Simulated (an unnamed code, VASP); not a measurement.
# YN: VASP beside the unnamed code, part 2 of 2

Wanted: the spread between two codes on one cell, functional and k mesh.

VASP 6.6.1 and the unnamed code.

So far. Step 4 (Side by side): The walks stopped with 0.01 GPa left in the unnamed code and 0.01 GPa in VASP; each walk ends within a tolerance, so the volume difference is uncertain by about these residues over the bulk modulus, most in soft cells.

## Step 5: VASP: relaxation of cell and atoms, r2SCAN

Level of this step: r2SCAN; plane waves and PAW (Y_sv, N) (VASP).

The relaxed volume is the usual yardstick between codes: its relative difference is about their pressure difference at one cell divided by the bulk modulus.

Input file INCAR:

```
SYSTEM = YN
PREC = Accurate
ENCUT = 560
EDIFF = 1E-06
NELM = 100
ISMEAR = -1
SIGMA = 0.05
LREAL = .FALSE.
ALGO = Normal
METAGGA = R2SCAN
LASPH = .TRUE.
NBANDS = 14
LORBIT = 11
LWAVE = .FALSE.
LCHARG = .FALSE.
KPAR = 2
IBRION = 2
NSW = 60
ISIF = 3
EDIFFG = -0.01
```

Input file POSCAR:

```
YN
1.0
    0.0000000000      2.4467500000      2.4467500000
    2.4467500000      0.0000000000      2.4467500000
    2.4467500000      2.4467500000      0.0000000000
Y N
1 1
Direct
    0.5000000000      0.5000000000      0.5000000000
    0.0000000000      0.0000000000      0.0000000000
```

Input file KPOINTS:

```
Automatic mesh
0
Gamma
8 8 8
0 0 0
```

Potentials, in the order of the species: Y_sv and N (PBE family, release 64).

Launch:

```console
> mpirun -np 2 vasp_std
```

Numbers of over 12 decimals in the logs are rounded to 6 here.

What it wrote:

```text
[banner, memory and clock lines left out]
running    2 mpi-ranks, on    1 nodes
[...]
|                                                                             |
|               ----> ADVICE to this user running VASP <----                  |
|                                                                             |
|     You enforced a specific xc type in the INCAR file but a different       |
|     [... a line on the potential file left out ...]
|     I HOPE YOU KNOW WHAT YOU ARE DOING!                                     |
|                                                                             |

 LDA part: xc-table for (None), standard interpolation
 POSCAR, INCAR and KPOINTS ok, starting setup
[...]
entering main loop
       N       E                     dE             d eps       ncg     rms          rms(c)
DAV:   1     0.356073849941E+02    0.35607E+02   -0.86661E+03   812   0.123E+03
DAV:   2    -0.371814649114E+02   -0.72789E+02   -0.66365E+02  1074   0.252E+02
[...]
DAV:   6    -0.334416856799E+02    0.10768E-05   -0.35580E-06  1220   0.124E-02    0.235E-02
DAV:   7    -0.334416862640E+02   -0.58413E-06   -0.11656E-06   636   0.115E-02
   2 F= -.33441686E+02 E0= -.33441676E+02  d E =0.272994E-04
 trial-energy change:    0.000027  1 .order    0.000034   -0.000293    0.000361
 step:   0.4632(harm=  0.4482)  dis= 0.00000  next Energy=   -33.441782 (dE=-0.685E-04)
[...]
N       E                     dE             d eps       ncg     rms          rms(c)
DAV:   1    -0.334422746436E+02   -0.58896E-03   -0.10589E-02  1146   0.813E-01    0.244E-01
DAV:   2    -0.334418704883E+02    0.40416E-03   -0.77757E-04  1068   0.246E-01    0.917E-02
DAV:   3    -0.334417696690E+02    0.10082E-03   -0.35975E-04  1274   0.131E-01    0.998E-02
DAV:   4    -0.334417685811E+02    0.10879E-05   -0.26036E-05  1294   0.402E-02    0.724E-02
DAV:   5    -0.334417849741E+02   -0.16393E-04   -0.31795E-05  1254   0.258E-02    0.264E-02
DAV:   6    -0.334417835592E+02    0.14149E-05   -0.96400E-07   894   0.656E-03    0.142E-02
DAV:   7    -0.334417830804E+02    0.47880E-06   -0.40844E-07   472   0.682E-03
   3 F= -.33441783E+02 E0= -.33441772E+02  d E =-.695169E-04
[...]
reached required accuracy - stopping structural energy minimisation
```

From OUTCAR (step 5):

```text
  Total       -0.0003636     -0.0003636     -0.0003636      0.0000000     -0.0000000      0.0000000
  in kB       -0.0198410     -0.0198410     -0.0198410      0.0000000     -0.0000000      0.0000000
  external PRESSURE =      -0.0198410 kB  Pullay stress =       0.0000000 kB

 POSITION                                       TOTAL-FORCE (eV/Angst)
 -----------------------------------------------------------------------------------
      2.44849      2.44849      2.44849        -0.000000     -0.000000      0.000000
      0.00000      0.00000      0.00000         0.000000      0.000000     -0.000000
 -----------------------------------------------------------------------------------
    total drift:                                0.000000      0.000000      0.000000

  FREE ENERGIE OF THE ION-ELECTRON SYSTEM (eV)
  ---------------------------------------------------
  free  energy   TOTEN  =       -33.4417830804 eV

  energy  without entropy=      -33.4417614588  energy(sigma->0) =      -33.44177227

[... 2 parts as in an earlier step ...]

[... 2 further parts left out ...]
[key lines of the parts left out:]
E-fermi :   4.2911
```

## Step 6: unnamed code: relaxation of cell and atoms, r2SCAN

The same cell, functional, mesh and smearing now go to the unnamed code, which takes its cutoff from its data sets.

Input file input.yaml:

```yaml
crystal:
  lattice:
    - [0.0, 2.44675, 2.44675]
    - [2.44675, 0.0, 2.44675]
    - [2.44675, 2.44675, 0.0]
  atoms:
    - { symbol: "Y", position: [0.5, 0.5, 0.5] }
    - { symbol: "N", position: [0.0, 0.0, 0.0] }
hamiltonian:
  xc: r2scan
  pseudopotentials: { kind: paw }
kpoints:
  mp_grid: { grid: [8, 8, 8] }
scf:
  occupations: { method: fermi_dirac, width: 0.05 }
relax:
  f_tol: 0.01
  max_steps: 60
  cell: { stress_tol: 0.05 }
output:
  forces: true
  stress: true
```

Launch:

```console
> dft run input.yaml --threads 4 --pin off --max-ram 9216MiB --backend cpu --events-out ev --progress --plain --runs-dir out
```

What it wrote:

```text
[...]
Crystal: 2 atoms, lattice volume = 29.295 Å³
Basis set: ecut = 500 eV, 725 PW (Γ), exchange–correlation on 108×108×108 points (64 copies of the dense FFT grid, shifted against one another)
Bands: 12, of which v1, the nominal top of the filled ones, is band 8 counted from 1 (7 counted from 0)
Symmetry: 48 space group operations
[...]
k-points: 29 of 512
[...]
-0.001059      -0.000000      -0.000000
       -0.000000      -0.001059      -0.000000
       -0.000000      -0.000000      -0.001059
  P = ⅓ Tr σ = -0.0011 GPa (-0.011 kbar)
--- Relaxed structure (3 steps of the walk, 2 accepted, 1 SCFs on fresh bases) ---
[...]
cell:  # Å, volume = 29.3397 Å³
    - [0, 2.447983, 2.447983]
    - [2.447983, 0, 2.447983]
    - [2.447983, 2.447983, 0]
  atoms:
    - { symbol: Y, position: [0.5, 0.5, 0.5] }
    - { symbol: N, position: [0, 0, 0] }
[key lines of the parts left out:]
SCF converged after 5 iterations
Free energy (F): -4248.475796 eV
Fermi energy:    12.071294 eV
```

It took 2.6 s on 4 threads of Arm Neoverse V1, shared host; peak memory 0.39 GiB; 8.6 s of CPU time.

## Step 7: Comparison

What differs besides the data sets and the points named for the pairs above, as far as they apply: VASP keeps PBE cores, the unnamed code makes them for the functional; the cutoff is 500 eV in the unnamed code and 560 eV in VASP. Total energies have different zeros and are not compared.

Compared:

| quantity | unnamed code | VASP | difference |
| --- | --- | --- | --- |
| volume (Å³) | 29.34 | 29.36 | -0.06 % |
| edge a after relaxation, in the typed setting (Å) | 3.462 | 3.463 | -0.02 % |

The walks stopped with 0.00 GPa left in the unnamed code and 0.00 GPa in VASP; each walk ends within a tolerance, so the volume difference is uncertain by about these residues over the bulk modulus, most in soft cells.

## Step 8: Outcome

| Quantity | Value |
| --- | --- |
| difference in volume (relaxation of cell and atoms, PBE) | 0.12 % |
| difference in volume (relaxation of cell and atoms, r2SCAN) | -0.062 % |

The difference in volume is 0.12 % (relaxation of cell and atoms, PBE), within the 1.2 % picked in this series as the mark of a large difference, as far as the stopping tolerances let one tell. How closely two codes agree says nothing of how well the functional describes the real material.

[Lines on the potential files, build, host, timing and source positions are cut from VASP's logs without a mark.]

[Logs are printed without paths, hosts, clocks, repeated set-up lines and the standing remarks that a program may print on its own settings, such as how far it seeks lower states.]

[Hosts, paths, dates, database ids (printed as entryN), source tags and the programs' standing remarks are cut or masked in the printed files.]
